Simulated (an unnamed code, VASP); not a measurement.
# FeCo (Wairauite): VASP beside the unnamed code, part 2 of 2

One calculation is typed for both programs; each brings its own data sets and cutoff. How far apart do they land?  The cell comes out of the VASP series on this material, whose earlier steps may have relaxed, scaled or displaced it; both programs get it as it stands.

VASP 6.6.1 and the unnamed code.

So far: The structure; VASP: relaxation of cell and atoms, LDA; the unnamed code: relaxation of cell and atoms, LDA.

## (4) Side by side

Known differences besides the PAW data sets themselves: the two LDA forms differ slightly; both relaxations stop at a tolerance, which leaves soft axes loose, and VASP keeps its plane-wave basis; the data sets hold 33 valence electrons in the unnamed code (default PAW (the set named soft_2) files) and 17 in VASP; the cutoff is 420 eV in the unnamed code and 450 eV in VASP; the unnamed code makes its cores anew for this functional, VASP keeps those of its LDA data sets; the unnamed code adds a Pulay correction to the stress that steers its cell, VASP none; site moments are counted in spheres of each program's own size. Total energies have different zeros and are not compared.

Compared:

```tsv
quantity	unnamed code	VASP	difference
volume (Å³)	21.14	21.05	+0.42 %
edge a after relaxation, in the typed setting (Å)	2.765	2.761	+0.14 %
total moment (μB)	4.34	4.28	+0.06
moment on Fe2 (μB)	2.60	2.54	+0.06
moment on Co1 (μB)	1.76	1.69	+0.07
```

The walks stopped with 0.02 GPa left in the unnamed code and 0.02 GPa in VASP; each walk ends within a tolerance, so the volume difference is uncertain by about these residues over the bulk modulus, most in soft cells.

## (5) VASP: relaxation of cell and atoms, PBE

The relaxed volume is the usual yardstick between codes: its relative difference is about their pressure difference at one cell divided by the bulk modulus. The cell compared in this pair holds 22.96 Å³, against 21.05 Å³ for the pair before.

INCAR

```
SYSTEM = FeCo
PREC = Accurate
ENCUT = 450
EDIFF = 1E-06
NELM = 100
ISMEAR = 1
SIGMA = 0.15
LREAL = .FALSE.
ALGO = Normal
GGA = PE
NBANDS = 18
ISPIN = 2
MAGMOM = 2 3
LASPH = .TRUE.
LMAXMIX = 4
LORBIT = 11
LWAVE = .FALSE.
LCHARG = .FALSE.
KPAR = 4
IBRION = 2
NSW = 50
ISIF = 3
EDIFFG = -0.006
```

POSCAR

```
FeCo
1.0
    2.8421217642      0.0000000000      0.0000000000
    0.0000000000      2.8421217642      0.0000000000
    0.0000000000      0.0000000000      2.8421217642
Co Fe
1 1
Direct
    0.0000000000      0.0000000000      0.0000000000
    0.5000000000      0.5000000000      0.5000000000
```

KPOINTS

```
Automatic mesh
0
Gamma
16 16 16
0 0 0
```

The projector-augmented-wave data sets are Co and Fe (PBE family, release 64).

On the command line:

```sh
$ mpirun -np 4 vasp_std
```

Numbers of over 12 decimals in the logs are rounded to 6 here.

The program printed:

```text
[banner, memory and clock lines left out]
running    4 mpi-ranks, on    1 nodes
[...]
LDA part: xc-table for (Slater+PW92), standard interpolation
 POSCAR, INCAR and KPOINTS ok, starting setup
[...]
entering main loop
       N       E                     dE             d eps       ncg     rms          rms(c)
DAV:   1     0.752917859113E+02    0.75292E+02   -0.68615E+03 12416   0.109E+03
DAV:   2    -0.140518071507E+02   -0.89344E+02   -0.80239E+02 11950   0.208E+02
DAV:   3    -0.171635103269E+02   -0.31117E+01   -0.30302E+01 12882   0.512E+01
DAV:   4    -0.172079981823E+02   -0.44488E-01   -0.44455E-01 15412   0.505E+00
[...]
DAV:  13    -0.154024087278E+02   -0.21432E-05   -0.18244E-05 17648   0.485E-02    0.210E-02
DAV:  14    -0.154024106283E+02   -0.19005E-05   -0.10420E-05 14278   0.643E-02    0.114E-02
DAV:  15    -0.154024106172E+02    0.11138E-07   -0.19002E-06  6728   0.313E-02
   1 F= -.15402411E+02 E0= -.15402580E+02  d E =-.154024E+02  mag=     4.5285
[...]
N       E                     dE             d eps       ncg     rms          rms(c)
DAV:   1    -0.154025679531E+02   -0.15732E-03   -0.16267E-03 12502   0.690E-01    0.114E-01
DAV:   2    -0.154027150679E+02   -0.14711E-03   -0.19604E-03 13174   0.896E-01    0.259E-01
DAV:   3    -0.154024596564E+02    0.25541E-03   -0.19755E-03 13776   0.942E-01    0.117E-01
DAV:   4    -0.154024153133E+02    0.44343E-04   -0.13236E-04 15834   0.243E-01    0.284E-02
DAV:   5    -0.154024140612E+02    0.12521E-05   -0.53304E-06 11416   0.233E-02    0.105E-02
DAV:   6    -0.154024127523E+02    0.13088E-05   -0.10420E-06  6342   0.142E-02    0.192E-03
DAV:   7    -0.154024127522E+02    0.14711E-09   -0.30108E-07  6038   0.641E-03
   2 F= -.15402413E+02 E0= -.15402574E+02  d E =-.213501E-05  mag=     4.5271
 trial-energy change:   -0.000002  1 .order   -0.000002   -0.000011    0.000008
 step:   0.5762(harm=  0.5762)  dis= 0.00000  next Energy=   -15.402414 (dE=-0.327E-05)
 reached required accuracy - stopping structural energy minimisation
```

From OUTCAR (step 5):

```text
  Total        0.0092120      0.0092120      0.0092120     -0.0000000      0.0000000     -0.0000000
  in kB        0.6434750      0.6434750      0.6434750     -0.0000000      0.0000000     -0.0000000
  external PRESSURE =       0.6434750 kB  Pullay stress =       0.0000000 kB

 POSITION                                       TOTAL-FORCE (eV/Angst)
 -----------------------------------------------------------------------------------
      0.00000      0.00000      0.00000         0.000000     -0.000000      0.000000
      1.42063      1.42063      1.42063        -0.000000      0.000000      0.000000
 -----------------------------------------------------------------------------------
    total drift:                               -0.000000      0.000000     -0.000000

  FREE ENERGIE OF THE ION-ELECTRON SYSTEM (eV)
  ---------------------------------------------------
  free  energy   TOTEN  =       -15.4024127522 eV

  energy  without entropy=      -15.4028966496  energy(sigma->0) =      -15.40257405

 magnetization (x)
# of ion       s       p       d       tot
------------------------------------------
    1       -0.011  -0.053   1.829   1.765
    2        0.001  -0.043   2.822   2.779
--------------------------------------------------
tot         -0.010  -0.096   4.650   4.544

[... 2 parts as in an earlier step ...]

[... 2 further parts left out ...]
[key lines of the parts left out:]
E-fermi :   8.1528
```

## (6) the unnamed code: relaxation of cell and atoms, PBE

The same cell, functional, mesh and smearing now go to the unnamed code, which takes its cutoff from its data sets.

The cell comes out of the VASP series on this material, whose earlier steps may have relaxed, scaled or displaced it; both programs get it as it stands.

input.yaml

```yaml
crystal:
  lattice:
    - [2.8421217642, 0.0, 0.0]
    - [0.0, 2.8421217642, 0.0]
    - [0.0, 0.0, 2.8421217642]
  atoms:
    - { symbol: Co, position: [0.0, 0.0, 0.0], spin: 2.0 }
    - { symbol: Fe, position: [0.5, 0.5, 0.5], spin: 3.0 }
hamiltonian:
  xc: pbe
  pseudopotentials: { kind: paw }
magnetization:
  spin_polarized: true
kpoints:
  mp_grid: { grid: [16, 16, 16] }
scf:
  occupations: { method: methfessel_paxton, width: 0.15 }
relax:
  f_tol: 0.01
  max_steps: 60
  cell: { stress_tol: 0.05 }
output:
  forces: true
  stress: true
  write_density: true
  write_potential: true
  elf: true
  volumetric_format: npy
```

On the command line:

```sh
$ dft run input.yaml --threads 4 --pin off --max-ram 9216MiB --backend cpu --events-out ev --progress --plain --runs-dir out
```

The program printed:

```text
[...]
Crystal: 2 atoms, lattice volume = 22.958 Å³
Basis set: ecut = 420 eV, 461 PW (Γ), exchange–correlation on 40×40×40 points (8 copies of the dense FFT grid, shifted against one another)
Bands: 23, of which v1, the nominal top of the filled ones, is band 17 counted from 1 (16 counted from 0)
Symmetry: 48 space group operations
[...]
k-point 164 ↓: bands = [... 13 lower, 16.0659, 18.9957, 18.9957, 19.8824, 19.8824, 26.6767, 26.6767, 26.6767, ... 2 higher]
--- Relaxed structure (3 steps of the walk, 3 accepted, 1 SCFs on fresh bases) ---
[...]
cell:  # Å, volume = 23.0362 Å³
    - [2.845358, 0, 0]
    - [0, 2.845358, 0.0]
    - [0, 0.0, 2.845358]
  atoms:
    - { symbol: Co, position: [0, 0, 0] }
    - { symbol: Fe, position: [0.500000, 0.500000, 0.500000] }
[key lines of the parts left out:]
SCF converged after 7 iterations
Magnetization: 4.5474 μB (18.7737 up, 14.2263 down)
Free energy (F): -9606.767631 eV
Fermi energy:    18.362724 eV
P = ⅓ Tr σ = 0.0033 GPa (0.033 kbar)
```

Wall time 22 s (4 threads of Arm Neoverse N1, shared host); peak memory 0.46 GiB; 79 s of CPU time.

## (7) Side by side

Compared:

```tsv
quantity	unnamed code	VASP	difference
volume (Å³)	23.04	22.94	+0.43 %
edge a after relaxation, in the typed setting (Å)	2.845	2.841	+0.14 %
total moment (μB)	4.55	4.53	+0.02
moment on Fe2 (μB)	2.81	2.78	+0.04
moment on Co1 (μB)	1.84	1.76	+0.07
```

The walks stopped with 0.00 GPa left in the unnamed code and 0.06 GPa in VASP; each walk ends within a tolerance, so the volume difference is uncertain by about these residues over the bulk modulus, most in soft cells.

## (8) Summary of results

```yaml
difference_in_volume_relaxation_of_cell_and_atoms_lda: 0.42 %
difference_in_volume_relaxation_of_cell_and_atoms_pbe: 0.43 %
```

In words: The difference in volume is 0.43 % (relaxation of cell and atoms, PBE), within the 1.2 % picked in this series as the mark of a large difference, as far as the stopping tolerances let one tell. How closely two codes agree says nothing of how well the functional describes the real material.

[Lines on the potential files, build, host, timing and source positions are cut from VASP's logs without a mark.]

[Logs are printed without paths, hosts, clocks, repeated set-up lines and the standing remarks that a program may print on its own settings, such as how far it seeks lower states.]

[Hosts, paths, dates, database ids (printed as entryN), source tags and the programs' standing remarks are cut or masked in the printed files.]
